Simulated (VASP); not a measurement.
# CuI (Marshite): the relaxed cell at several levels

Which functional gives the lattice of CuI (Marshite) as experiment finds it, and is a dearer one worth its cost? The levels: LDA, PBE, r2SCAN, PBE + D3(BJ), r2SCAN + rVV10, optB88-vdW, AM05 and PBE + TS. LASPH is on for some levels and off for others; the table marks which. The start is a cell from a database of measured crystal structures.

Method: LDA; plane waves and PAW (Cu, I), in the first sound run; inputs show where later runs differ, in VASP 6.6.1.

The experiments to compare with:

For CuI, zinc blende (gamma) (solution-grown single crystal, (111) facets), “Determination of acoustic phonon anharmonicities via second-order Raman scattering in CuI” (2023, arxiv:2305.18931) gives, by X-ray diffraction: lattice constant a (cubic lattice constant) 6.053 ± 0.003 Å [measurement temperature not stated, presumably room temperature].

This is a report of a sequence of runs, with most program output left out.

The database entry behind the starting cell differs from later determinations by our own check (about 0.15 % long (mineral sample)), so it need not match the best structure at ambient conditions.

**1. Starting point**

Before any relaxation, the start is as follows. Symmetry: F-43m, No. 216, cubic system. The conventional cell has a = 6.063 Å, b = 6.063 Å, c = 6.063 Å, α = 90.00°, β = 90.00°, γ = 90.00°. Nearest to Cu lie 4 I at 2.63 Å. I has 4 Cu at 2.63 Å nearest. Farther neighbours and most contacts between anions are not listed.

Coordinates:

```xyz
2
Lattice="0.0000 3.0315 3.0315 3.0315 0.0000 3.0315 3.0315 3.0315 0.0000" Properties=species:S:1:pos:R:3 pbc="T T T"
Cu    1.5157    1.5157    1.5157
I     0.0000    0.0000    0.0000
```

**2. Relaxation with LDA**

Properties are meant for the cell that this level of theory prefers, so cell and atoms are relaxed first (ISIF = 3) until forces and stress are small; EDIFFG sets the threshold. LDA, the lowest rung, knows the local density alone.

Contents of INCAR:

```
SYSTEM = CuI
PREC = Accurate
ENCUT = 520
EDIFF = 1E-06
NELM = 100
ISMEAR = -1
SIGMA = 0.05
LREAL = .FALSE.
ALGO = Normal
GGA = CA
NBANDS = 15
LORBIT = 11
LWAVE = .FALSE.
LCHARG = .FALSE.
KPAR = 2
IBRION = 2
NSW = 60
ISIF = 3
EDIFFG = -0.01
```

Contents of POSCAR:

```
CuI
1.0
    0.0000000000      3.0315000000      3.0315000000
    3.0315000000      0.0000000000      3.0315000000
    3.0315000000      3.0315000000      0.0000000000
Cu I
1 1
Direct
    0.2500000000      0.2500000000      0.2500000000
    0.0000000000      0.0000000000      0.0000000000
```

Contents of KPOINTS:

```
Automatic mesh
0
Gamma
8 8 8
0 0 0
```

PAW data sets: Cu and I (PBE family, release 64).

Command:

```bash
$ mpirun -np 2 vasp_std
```

It took 13 s on 2 MPI ranks of Intel Xeon Platinum 8488C (Sapphire Rapids), shared host; peak memory 0.34 GiB; 25 s of CPU time.

The gap is read on the k-mesh alone, so it is an upper bound where the band edges lie off the mesh. The PAW data sets were made with PBE, though LDA sets exist; this is a small mismatch. After so large a change of volume the plane waves of the start cell no longer fit, so the final stress carries a basis-set error. The run keeps the 24 symmetry operations of its start, so it cannot find a distortion of lower symmetry.

The steps of the relaxation:

| step | energy less that of the first step (eV) | largest force (eV/Å) | pressure (GPa) | volume (Å³) |
| --- | --- | --- | --- | --- |
| 1 | 0.0000 | 0.0000 | -3.94 | 55.72 |
| 2 | -0.0722 | 0.0000 | 0.38 | 50.38 |
| 3 | -0.0725 | 0.0000 | 0.01 | 50.67 |

| conventional cell, symmetrised | before | after | change |
| --- | --- | --- | --- |
| a (Å) | 6.063 | 5.874 | -3.1 % |
| b (Å) | 6.063 | 5.874 | -3.1 % |
| c (Å) | 6.063 | 5.874 | -3.1 % |
| volume (Å³/atom) | 27.86 | 25.34 | -9.1 % |

Final coordinates:

```
Cu I
1.0
     0.00000    2.93705    2.93705
     2.93705    0.00000    2.93705
     2.93705    2.93705    0.00000
Cu I
1 1
Direct
  0.25000 0.25000 0.25000
  0.00000 0.00000 0.00000
```

Numbers from this step:

```
electrons                       : 18
bands                           : 15
irreducible k-points            : 29
symmetry operations             : 24
free energy (TOTEN)             : -7.021 eV
Fermi energy                    : 5.831 eV
pressure                        : 0.006547 GPa
metallic                        : no
valence top at k                : 0, 0, 0
conduction bottom at k          : 0, 0, 0
least direct gap at k           : 0, 0, 0
SCF cycles over all ionic steps : 34
gap on the k-mesh               : 1.259 eV
least direct gap on the k-mesh  : 1.259 eV
```

It ends with forces that vanish by symmetry and a pressure of 0.01 GPa. The volume lies -9.1 % from that of the database's start, which holds the thermal and zero-point expansion of its experiment. LDA is known to overbind. The conventional cell has a = 5.874 Å.

**3. Relaxation with PBE**

This step: PBE; plane waves and PAW (Cu, I) (VASP 6.6.1).

PBE, the usual starting point, adds the gradient of the density.

INCAR: that of step 2 with these lines changed.

```diff
@@ -9,3 +9,3 @@
 ALGO = Normal
-GGA = CA
+GGA = PE
 NBANDS = 15
```

POSCAR is that of step 2.

KPOINTS is that of step 2.

Command:

```bash
$ mpirun -np 2 vasp_std
```

Wall time 12 s (2 MPI ranks); peak memory 0.38 GiB.

Step by step:

| step | energy less that of the first step (eV) | largest force (eV/Å) | pressure (GPa) | volume (Å³) |
| --- | --- | --- | --- | --- |
| 1 | 0.0000 | 0.0000 | 0.30 | 55.72 |
| 2 | -0.0005 | 0.0000 | 0.07 | 56.14 |
| 3 | -0.0006 | 0.0000 | 0.01 | 56.20 |

| conventional cell, symmetrised | before | after | change |
| --- | --- | --- | --- |
| a (Å) | 6.063 | 6.081 | +0.3 % |
| b (Å) | 6.063 | 6.081 | +0.3 % |
| c (Å) | 6.063 | 6.081 | +0.3 % |
| volume (Å³/atom) | 27.86 | 28.10 | +0.9 % |

Final coordinates:

```xyz
2
Lattice="0.0000 3.0403 3.0403 3.0403 0.0000 3.0403 3.0403 3.0403 0.0000" Properties=species:S:1:pos:R:3 pbc="T T T"
Cu    1.5201    1.5201    1.5201
I     0.0000    0.0000    0.0000
```

Numbers from this step:

- free energy (TOTEN): -5.562 eV
- Fermi energy: 4.939 eV
- pressure: 0.008941 GPa
- SCF cycles over all ionic steps: 26
- gap on the k-mesh: 1.120 eV
- least direct gap on the k-mesh: 1.120 eV

It ends at 28.10 Å³/atom, +0.9 % from the start, with 0.01 GPa left. The conventional cell has a = 6.081 Å.

**4. Relaxation with r2SCAN**

This step: r2SCAN; plane waves and PAW (Cu, I) (VASP 6.6.1).

r2SCAN adds the kinetic-energy density, costs more than a GGA and is run with LASPH.

INCAR: that of step 3 with these lines changed.

```diff
@@ -9,3 +9,4 @@
 ALGO = Normal
-GGA = PE
+METAGGA = R2SCAN
+LASPH = .TRUE.
 NBANDS = 15
```

POSCAR is that of step 3.

KPOINTS is that of step 3.

Command:

```bash
$ mpirun -np 2 vasp_std
```

The job ended after 60 s (2 MPI ranks; peak memory 0.41 GiB).

The PAW data sets were made with PBE, which is usual practice but a small mismatch for other functionals.

The steps of the relaxation:

| step | energy less that of the first step (eV) | largest force (eV/Å) | pressure (GPa) | volume (Å³) |
| --- | --- | --- | --- | --- |
| 1 | 0.0000 | 0.0000 | -0.99 | 55.72 |
| 2 | -0.0029 | 0.0000 | 0.21 | 54.34 |
| 3 | -0.0030 | 0.0000 | -0.02 | 54.65 |

| conventional cell, symmetrised | before | after | change |
| --- | --- | --- | --- |
| a (Å) | 6.063 | 6.024 | -0.6 % |
| b (Å) | 6.063 | 6.024 | -0.6 % |
| c (Å) | 6.063 | 6.024 | -0.6 % |
| volume (Å³/atom) | 27.86 | 27.32 | -1.9 % |

The relaxed structure:

```xyz
2
Lattice="0.0000 3.0120 3.0120 3.0120 0.0000 3.0120 3.0120 3.0120 0.0000" Properties=species:S:1:pos:R:3 pbc="T T T"
Cu    1.5060    1.5060    1.5060
I     0.0000    0.0000    0.0000
```

It ends at 27.32 Å³/atom, -1.9 % from the start, with -0.02 GPa left. The conventional cell has a = 6.024 Å.

**5. Relaxation with PBE + D3(BJ)**

This step: PBE with D3(BJ); plane waves and PAW (Cu, I) (VASP 6.6.1).

A dispersion term adds the long-range attraction that semilocal functionals lack. D3 with Becke-Johnson damping keeps a finite attraction at short range.

INCAR: that of step 4 with these lines changed.

```diff
@@ -9,4 +9,4 @@
 ALGO = Normal
-METAGGA = R2SCAN
-LASPH = .TRUE.
+GGA = PE
+IVDW = 12
 NBANDS = 15
```

POSCAR is that of step 4.

KPOINTS is that of step 4.

Command:

```bash
$ mpirun -np 2 vasp_std
```

Run time: 46 s. Hardware: 2 MPI ranks; peak memory 0.41 GiB.

Step by step:

| step | energy less that of the first step (eV) | largest force (eV/Å) | pressure (GPa) | volume (Å³) |
| --- | --- | --- | --- | --- |
| 1 | 0.0000 | 0.0000 | -1.94 | 55.72 |
| 2 | -0.0148 | 0.0000 | -0.37 | 53.04 |
| 3 | -0.0131 | 0.0000 | 0.72 | 52.46 |
| 4 | -0.0144 | 0.0000 | 0.40 | 52.84 |
| 5 | -0.0146 | 0.0000 | 0.30 | 52.95 |
| 6 | -0.0149 | 0.0000 | -0.04 | 53.33 |

| conventional cell, symmetrised | before | after | change |
| --- | --- | --- | --- |
| a (Å) | 6.063 | 5.975 | -1.5 % |
| b (Å) | 6.063 | 5.975 | -1.5 % |
| c (Å) | 6.063 | 5.975 | -1.5 % |
| volume (Å³/atom) | 27.86 | 26.66 | -4.3 % |

The relaxed structure:

```
Cu I
1.0
     0.00000    2.98753    2.98753
     2.98753    0.00000    2.98753
     2.98753    2.98753    0.00000
Cu I
1 1
Direct
  0.25000 0.25000 0.25000
  0.00000 0.00000 0.00000
```

It ends at 26.66 Å³/atom, -4.3 % from the start, with -0.04 GPa left. The conventional cell has a = 5.975 Å. Against plain PBE, the dispersion term moves a by -1.7 %.

**6. Relaxation with r2SCAN + rVV10**

This step: r2SCAN with rVV10; plane waves and PAW (Cu, I) (VASP 6.6.1).

LUSE_VDW switches on a nonlocal correlation term for dispersion.

INCAR: that of step 5 with these lines changed.

```diff
@@ -9,4 +9,8 @@
 ALGO = Normal
-GGA = PE
-IVDW = 12
+METAGGA = R2SCAN
+LUSE_VDW = .TRUE.
+IVDW_NL = 2
+BPARAM = 11.95
+CPARAM = 0.0093
+LASPH = .TRUE.
 NBANDS = 15
```

POSCAR is that of step 5.

KPOINTS is that of step 5.

Command:

```bash
$ mpirun -np 2 vasp_std
```

It took 2.5 min on 2 MPI ranks; peak memory 0.65 GiB; 4.9 min of CPU time.

It ends at 26.84 Å³/atom, -3.7 % from the start, with -0.01 GPa left. The conventional cell has a = 5.988 Å. Against plain r2SCAN, the dispersion term moves a by -0.6 %.

**7. Relaxation with optB88-vdW**

This step: optB88-vdW; plane waves and PAW (Cu, I) (VASP 6.6.1).

optB88-vdW pairs nonlocal correlation with a B88-type exchange refitted to the binding of molecular dimers.

INCAR: that of step 6 with these lines changed.

```diff
@@ -9,7 +9,7 @@
 ALGO = Normal
-METAGGA = R2SCAN
+GGA = BO
+AGGAC = 0
 LUSE_VDW = .TRUE.
-IVDW_NL = 2
-BPARAM = 11.95
-CPARAM = 0.0093
+PARAM1 = 0.1833333333
+PARAM2 = 0.22
 LASPH = .TRUE.
```

POSCAR is that of step 6.

KPOINTS is that of step 6.

Command:

```bash
$ mpirun -np 2 vasp_std
```

The job ended after 33 s (2 MPI ranks; peak memory 0.78 GiB; 64 s of CPU time).

It ends at 27.86 Å³/atom, under 0.05 % from the start, with 0.06 GPa left. The conventional cell has a = 6.063 Å.

**8. Relaxation with AM05**

This step: AM05; plane waves and PAW (Cu, I) (VASP 6.6.1).

AM05 is built from the electron gas and the surface model, and does well on lattice constants.

INCAR: that of step 7 with these lines changed.

```diff
@@ -9,8 +9,3 @@
 ALGO = Normal
-GGA = BO
-AGGAC = 0
-LUSE_VDW = .TRUE.
-PARAM1 = 0.1833333333
-PARAM2 = 0.22
-LASPH = .TRUE.
+GGA = AM
 NBANDS = 15
```

POSCAR is that of step 7.

KPOINTS is that of step 7.

Command:

```bash
$ mpirun -np 2 vasp_std
```

The job ended after 18 s (2 MPI ranks; peak memory 0.38 GiB).

It ends at 26.65 Å³/atom, -4.3 % from the start, with -0.06 GPa left. The conventional cell has a = 5.974 Å.

**9. Relaxation with PBE + TS**

This step: PBE with TS; plane waves and PAW (Cu, I) (VASP 6.6.1).

The Tkatchenko-Scheffler scheme scales free-atom polarisabilities by Hirshfeld volumes.

INCAR: that of step 8 with these lines changed.

```diff
@@ -9,3 +9,4 @@
 ALGO = Normal
-GGA = AM
+GGA = PE
+IVDW = 20
 NBANDS = 15
```

POSCAR is that of step 8.

KPOINTS is that of step 8.

Command:

```bash
$ mpirun -np 2 vasp_std
```

Wall time 31 s (2 MPI ranks); peak memory 0.39 GiB.

It ends at 26.87 Å³/atom, -3.5 % from the start, with -0.02 GPa left. The conventional cell has a = 5.991 Å. Against plain PBE, the dispersion term moves a by -1.5 %.

**10. The cells as a table**

This step: relaxed cells at several levels; plane waves and PAW (VASP 6.6.1).

This step runs nothing: it gathers the runs above.

Lengths are those of the conventional cell; cost is the wall time of each run, as given at its step, times its ranks, without the set-up around it; LASPH differs between rows, which moves results and costs too. Results by level, by row:

| level | volume (Å³/atom) | change from the start (%) | a (Å) | cost (core minutes) | LASPH |
| --- | --- | --- | --- | --- | --- |
| LDA | 25.34 | -9.1 | 5.874 | 0.427 | off |
| PBE | 28.1 | 0.9 | 6.081 | 0.393 | off |
| r2SCAN | 27.32 | -1.9 | 6.024 | 2 | on |
| PBE + D3(BJ) | 26.66 | -4.3 | 5.975 | 1.53 | off |
| r2SCAN + rVV10 | 26.84 | -3.7 | 5.988 | 4.9 | on |
| optB88-vdW | 27.86 | 0 | 6.063 | 1.1 | on |
| AM05 | 26.65 | -4.3 | 5.974 | 0.6 | off |
| PBE + TS | 26.87 | -3.5 | 5.991 | 1.03 | off |

**11. Results**

```
volume, LDA            : 25.34 Å³/atom
volume, PBE            : 28.10 Å³/atom
volume, r2SCAN         : 27.32 Å³/atom
volume, PBE + D3(BJ)   : 26.66 Å³/atom
volume, r2SCAN + rVV10 : 26.84 Å³/atom
volume, optB88-vdW     : 27.86 Å³/atom
volume, AM05           : 26.65 Å³/atom
volume, PBE + TS       : 26.87 Å³/atom
```

For CuI (Marshite) the levels give volumes between 25.34 Å³/atom (LDA) and 28.10 Å³/atom (PBE), a spread of 10.9 %, while the cost of the finished runs spans a factor of 12. Within 1 % of experiment on every length: PBE, r2SCAN and optB88-vdW. The nearest, optB88-vdW, took 2.8 times the core time of PBE and lowers the largest miss from 0.45 to 0.17 %. Thermal and zero-point expansion, often some tenths of a per cent in length, bear on this order: with the measured lengths lowered by an assumed 0.4 % the nearest becomes r2SCAN. The costs hold the number of ionic steps as well as the price of the functional. The closing table has room for seven levels; PBE + TS stands in the table of levels alone. Adding D3(BJ) to PBE changes the volume by -5.1 % (a by -1.7 %). Adding rVV10 to r2SCAN changes the volume by -1.8 % (a by -0.6 %). Adding TS to PBE changes the volume by -4.4 % (a by -1.5 %). Within 0.02 Å all end in space group F-43m; the runs can't lower the symmetry of the start. LASPH is on for some levels and off for others, so differences between them are not the functional's alone. Each is a single relaxation on the plane waves of the start cell, so larger changes of volume carry a basis-set error that was not tested here.

Calculation against experiment:

| quantity | measured | LDA | PBE | r2SCAN | PBE + D3(BJ) | r2SCAN + rVV10 | optB88-vdW | AM05 |
| --- | --- | --- | --- | --- | --- | --- | --- | --- |
| lattice constant a (Å) | 6.053 | 5.874 (-3.0 %) | 6.081 (+0.5 %) | 6.024 (-0.5 %) | 5.975 (-1.3 %) | 5.988 (-1.1 %) | 6.063 (+0.2 %) | 5.974 (-1.3 %) |

Measured values from arxiv:2305.18931 (2023).

Verdict: For the lattice constant a, of the levels listed nearest comes optB88-vdW (+0.2 %, good agreement) and farthest LDA (-3.0 %, a clear miss). The grades are ours: good and fair within 0.7 and 1.5 % for the lattice constant a. Zero-point motion and thermal expansion are not in the computed lattice constants.

[Lines on the potential files, build, host, timing and source positions are cut from VASP's logs without a mark.]

[Logs are printed without paths, hosts, clocks, repeated set-up lines and the standing remarks that a program may print on its own settings, such as how far it seeks lower states.]

[Hosts, paths, dates, database ids (printed as entryN), source tags and the programs' standing remarks are cut or masked in the printed files.]

[A measured line is paired with the nearest computed mode of its activity, which favours agreement.]

[In band tables of VASP the shares of atoms and orbitals are scaled to a sum of 1 inside the atoms' spheres.]
